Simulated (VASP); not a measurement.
# SmCu (Pm-3m) in VASP: further runs, part 2 of 3

VASP 6.6.1. Earlier steps stand in the parts before.

## 4. Single point, PBE, collinear spin, ferromagnetic start

Contents of INCAR:

```
SYSTEM = SmCu
PREC     = Normal         ! precision mode
ENCUT    = 460            ! plane-wave cutoff, eV
EDIFF    = 1E-6           ! SCF threshold, eV
ISMEAR   = 1              ! smearing method
SIGMA    = 0.15           ! smearing width, eV
LREAL    = .FALSE.        ! projectors in reciprocal space
LASPH    = .TRUE.         ! aspherical terms in the spheres
NELM     = 100            ! most SCF steps
ALGO     = Normal         ! electronic algorithm
ISIF     = 2              ! what is computed and relaxed
LWAVE    = .FALSE.        ! write WAVECAR
LCHARG   = .FALSE.        ! write CHGCAR
ISPIN    = 2              ! spin polarisation
MAGMOM   = 5 0.6          ! initial moments
LORBIT   = 11             ! projections on sites
LMAXMIX  = 6              ! l up to which the mixer works
GGA      = PE             ! functional
ADDGRID  = .FALSE.
```

Contents of KPOINTS:

```
Automatic mesh
0
G
  14 14 14
  0 0 0
```

Contents of POSCAR:

```
SmCu
1.0
    3.5215754400      0.0000000000      0.0000000000
    0.0000000000      3.5215754400      0.0000000000
    0.0000000000      0.0000000000      3.5215754400
Sm Cu
1 1
Direct
    0.5000000000      0.5000000000      0.5000000000
    0.0000000000      0.0000000000      0.0000000000
```

Potentials or basis: VASP PAW PBE potentials, release 64 (Sm_3, Cu_pv), 4f in core.

Started as:

```bash
cat potpaw_PBE.64/Sm_3/POTCAR potpaw_PBE.64/Cu_pv/POTCAR > POTCAR
mpirun -np 1 vasp_std > vasp.out
```

OUTCAR:

```text
SYSTEM = SmCu
   PREC = Normal
   ENCUT = 460
   EDIFF = 1E-6
   ISMEAR = 1
   LREAL = .FALSE.
   LASPH = .TRUE.
   NELM = 100
   ISIF = 2
   ISPIN = 2
   LORBIT = 11
   GGA = PE

 Found    120 irreducible k-points:

 Following reciprocal coordinates:
            Coordinates               Weight
  0.000000  0.000000  0.000000      1.000000
  0.071429  0.000000  0.000000      6.000000
  0.142857  0.000000  0.000000      6.000000
  0.214286  0.000000  0.000000      6.000000
  0.285714  0.000000  0.000000      6.000000
  0.357143  0.000000  0.000000      6.000000
   k-points           NKPTS =    120   k-points in BZ     NKDIM =    120   number of bands    NBANDS=     21
   number of dos      NEDOS =    301   number of ions     NIONS =      2
   total plane-waves  NPLWV =   5832
   dimension x,y,z NGX =    18 NGY =   18 NGZ =   18
   dimension x,y,z NGXF=    36 NGYF=   36 NGZF=   36
   ions per type =               1   1
   NGX,Y,Z   is equivalent  to a cutoff of   8.50,  8.50,  8.50 a.u.
   NGXF,Y,Z  is equivalent  to a cutoff of  16.99, 16.99, 16.99 a.u.
 SYSTEM =  SmCu
   PREC   = normal    normal or accurate (medium, high low for compatibility)
   ISTART =      0    job   : 0-new  1-cont  2-samecut
   ICHARG =      2    charge: 1-file 2-atom 10-const
   ISPIN  =      2    spin polarized calculation?
   LNONCOLLINEAR =      F non collinear calculations
   LSORBIT =      F    spin-orbit coupling
   LASPH  =      T    aspherical Exc in radial PAW
   ENCUT  =  460.0 eV  33.81 Ry    5.81 a.u.   6.16  6.16  6.16*2*pi/ulx,y,z
   NELM   =    100;   NELMIN=  2; NELMDL= -5     # of ELM steps
   EDIFF  = 0.1E-05   stopping-criterion for ELM
   LREAL  =      F    real-space projection
   EDIFFG = 0.1E-04   stopping-criterion for IOM
   NSW    =      0    number of steps for IOM
   IBRION =     -1    ionic relax: 0-MD 1-quasi-New 2-CG
   NFREE  =      0    steps in history (QN), initial steepest desc. (CG)
   ISIF   =      2    stress and relaxation
   ISYM   =      2    0-nonsym 1-usesym 2-fastsym
   POTIM  = 0.5000    time-step for ionic-motion
   TEBEG  =    0.0;   TEEND  =   0.0 temperature during run
   PSTRESS=    0.0 pullay stress
   NELECT =      28.0000    total number of electrons
   NUPDOWN=      -1.0000    fix difference up-down
   EMIN   =  10.00;   EMAX   =-10.00  energy-range for DOS
   EFERMI =   0.00;   METHOD = LEGACY
   ISMEAR =     1;   SIGMA  =   0.15  broadening in eV -4-tet -1-fermi 0-gaus
   EFERMI_NEDOS =   21; number of points for ismear=-14 and -15
   IALGO  =     38    algorithm
   IMIX   =      4    mixing-type and parameters
     AMIX     =   0.40;   BMIX     =  1.00
     AMIX_MAG =   1.60;   BMIX_MAG =  1.00
  volume/ion in A,a.u.               =      21.84       147.36
  Fermi-wavevector in a.u.,A,eV,Ry     =   1.411640  2.667612 27.112690  1.992726
  Thomas-Fermi vector in A             =   2.533470
   LORBIT       =     11    0 simple, 1 ext, 2 COOP (PROOUT), +10 PAW based schemes
   GGA     = PE    functional components
   LHFCALC =     F    Hartree Fock is set to
   AEXX    =    0.0000 exact exchange contribution
   IVDW    =     0    specifies the selected vdW correction
   LEPSILON=     F    determine dielectric tensor
   LRPA    =     F    only Hartree local field effects (RPA)
 spin polarized calculation
 Methfessel and Paxton  Order N= 1 SIGMA  =   0.15
  energy-cutoff  :      460.00
  volume of cell :       43.67
 maximum number of plane-waves:       996
   NGX = 13   NGY = 13   NGZ = 13

 number of electron      27.9999960 magnetization       0.0003813

 number of electron      27.9999960 magnetization      -0.0000932

 Free energy of the ion-electron system (eV)
  ---------------------------------------------------
  ext. energy  EPLUGINS =         0.00000000
  ---------------------------------------------------
  free energy    TOTEN  =        -8.76939553 eV

  energy without entropy =       -8.77239454  energy(sigma->0) =       -8.77039520

 E-fermi :   4.3707     XC(G=0): -10.8939

 val. band max:        4.3633065604   @ k =   0.2857   0.2857   0.2857
 cond. band min:       4.3873353624   @ k =   0.2857   0.1429   0.1429
 fundamental gap:      0.0240288019
 Fermi energy:         4.3707063249

 spin component 1

 k-point     1 :       0.0000    0.0000    0.0000
  band No.  band energies     occupation
      1     -65.7749      1.00000
      2     -65.7749      1.00000
      3     -65.7749      1.00000
      4     -36.7906      1.00000
      5     -15.9385      1.00000
      6     -15.9385      1.00000
[... 13 lines left out ...]
     20      10.5503      0.00000
     21      10.5503      0.00000

 k-point     2 :       0.0714    0.0000    0.0000
  band No.  band energies     occupation
      1     -65.7750      1.00000
      2     -65.7750      1.00000
      3     -65.7750      1.00000
      4     -36.7883      1.00000
      5     -15.9742      1.00000
      6     -15.9356      1.00000
[... 13 lines left out ...]
     20      11.0990      0.00000
     21      11.0990      0.00000

 k-point     3 :       0.1429    0.0000    0.0000
  band No.  band energies     occupation
      1     -65.7751      1.00000
      2     -65.7750      1.00000
      3     -65.7750      1.00000
      4     -36.7819      1.00000
      5     -16.0726      1.00000
      6     -15.9275      1.00000
[... 13 lines left out ...]
     20      12.0083      0.00000
     21      12.0083      0.00000

 k-point     4 :       0.2143    0.0000    0.0000
  band No.  band energies     occupation
      1     -65.7752      1.00000
      2     -65.7750      1.00000
      3     -65.7750      1.00000
      4     -36.7727      1.00000
      5     -16.2109      1.00000
      6     -15.9157      1.00000
[... 13 lines left out ...]
     20      12.9631      0.00000
     21      12.9631      0.00000

 k-point     5 :       0.2857    0.0000    0.0000
  band No.  band energies     occupation
      1     -65.7754      1.00000
      2     -65.7750      1.00000
      3     -65.7750      1.00000
      4     -36.7624      1.00000
      5     -16.3596      1.00000
      6     -15.9025      1.00000
[... 13 lines left out ...]
     20      13.9247      0.00000
     21      13.9247      0.00000

 k-point     6 :       0.3571    0.0000    0.0000
  band No.  band energies     occupation
      1     -65.7755      1.00000
      2     -65.7750      1.00000
      3     -65.7750      1.00000
      4     -36.7531      1.00000
      5     -16.4894      1.00000
      6     -15.8906      1.00000
[... 13 lines left out ...]
     20      13.4906      0.00000
     21      14.8931      0.00000

 [... further k-points ...]

 spin component 2

 k-point     1 :       0.0000    0.0000    0.0000
  band No.  band energies     occupation
      1     -65.7747      1.00000
      2     -65.7747      1.00000
      3     -65.7747      1.00000
      4     -36.7906      1.00000
      5     -15.9386      1.00000
      6     -15.9386      1.00000
[... 13 lines left out ...]
     20      10.5502      0.00000
     21      10.5502      0.00000

 k-point     2 :       0.0714    0.0000    0.0000
  band No.  band energies     occupation
      1     -65.7748      1.00000
      2     -65.7748      1.00000
      3     -65.7748      1.00000
      4     -36.7883      1.00000
      5     -15.9743      1.00000
      6     -15.9357      1.00000
[... 13 lines left out ...]
     20      11.0989      0.00000
     21      11.0989      0.00000

 k-point     3 :       0.1429    0.0000    0.0000
  band No.  band energies     occupation
      1     -65.7749      1.00000
      2     -65.7748      1.00000
      3     -65.7748      1.00000
      4     -36.7819      1.00000
      5     -16.0727      1.00000
      6     -15.9276      1.00000
[... 13 lines left out ...]
     20      12.0082      0.00000
     21      12.0082      0.00000

 k-point     4 :       0.2143    0.0000    0.0000
  band No.  band energies     occupation
      1     -65.7750      1.00000
      2     -65.7748      1.00000
      3     -65.7748      1.00000
      4     -36.7727      1.00000
      5     -16.2110      1.00000
      6     -15.9158      1.00000
[... 13 lines left out ...]
     20      12.9630      0.00000
     21      12.9630      0.00000

 k-point     5 :       0.2857    0.0000    0.0000
  band No.  band energies     occupation
      1     -65.7752      1.00000
      2     -65.7748      1.00000
      3     -65.7748      1.00000
      4     -36.7624      1.00000
      5     -16.3597      1.00000
      6     -15.9026      1.00000
[... 13 lines left out ...]
     20      13.9246      0.00000
     21      13.9246      0.00000

 k-point     6 :       0.3571    0.0000    0.0000
  band No.  band energies     occupation
      1     -65.7753      1.00000
      2     -65.7748      1.00000
      3     -65.7748      1.00000
      4     -36.7531      1.00000
      5     -16.4895      1.00000
      6     -15.8907      1.00000
[... 13 lines left out ...]
     20      13.4904      0.00000
     21      14.8930      0.00000

 [... further k-points ...]
[... 5 lines left out ...]
  --------------------------------------------------------------------------------------
  -------------------------------------------------------------------------------------
  Total        0.4164050      0.4164050      0.4164050      0.0000000     -0.0000000      0.0000000
  in kB       15.2762059     15.2762059     15.2762059      0.0000000     -0.0000000      0.0000000
  external PRESSURE =      15.2762059 kB  Pullay stress =       0.0000000 kB

 VOLUME and BASIS-vectors are now :
 -----------------------------------------------------------------------------
  energy-cutoff  :      460.00
  volume of cell :       43.67
      direct lattice vectors                 reciprocal lattice vectors
     3.521575440  0.000000000  0.000000000     0.283963816  0.000000000  0.000000000
     0.000000000  3.521575440  0.000000000     0.000000000  0.283963816  0.000000000
     0.000000000  0.000000000  3.521575440     0.000000000  0.000000000  0.283963816

 POSITION                                       TOTAL-FORCE (eV/Angst)
 -----------------------------------------------------------------------------------
      1.76079      1.76079      1.76079         0.000000      0.000000      0.000000
      0.00000      0.00000      0.00000         0.000000      0.000000      0.000000
 -----------------------------------------------------------------------------------
    total drift:                                0.000000     -0.000000      0.000000

  FREE ENERGIE OF THE ION-ELECTRON SYSTEM (eV)
  ---------------------------------------------------
  free  energy   TOTEN  =        -8.7693955262 eV

  energy  without entropy=       -8.7723945419  energy(sigma->0) =       -8.77039520

 total charge

# of ion       s       p       d       tot
------------------------------------------
    1        2.207   5.919   0.934   9.060
    2        0.368   6.134   8.831  15.333
--------------------------------------------------
tot          2.575  12.053   9.765  24.394

 magnetization (x)

# of ion       s       p       d       tot
------------------------------------------
    1       -0.000  -0.000  -0.000  -0.000
    2        0.000  -0.000   0.000   0.000
--------------------------------------------------
tot          0.000  -0.000  -0.000  -0.000
```

It took 41 s on 1 thread of Intel Xeon 6975P-C (Granite Rapids), shared host; peak memory 0.23 GiB.

These settings aren't checked as converged: the numbers below hold their error.

What came out:

* Free energy: -8.7694 eV
* Pressure: 1.5 GPa
* Band gap on the k mesh: none (metal or under the smearing width)
* Net moment: 0.00 μB per cell
* Valence electrons inside the program's atomic spheres: Sm 9.06; Cu 15.33

Caveat: the cutoff is under 1.25 times the usual one of these potentials, so pressure, stress and relaxed cells hold a basis-set (Pulay) error; the magnetic or orbital state may not be the lowest; spin-orbit coupling is left out, which moves the levels of the heavy elements; the 4f electrons are frozen in the core as for a trivalent ion, so they carry no moment and show no levels.

(Part 2 of 3 ends here.)
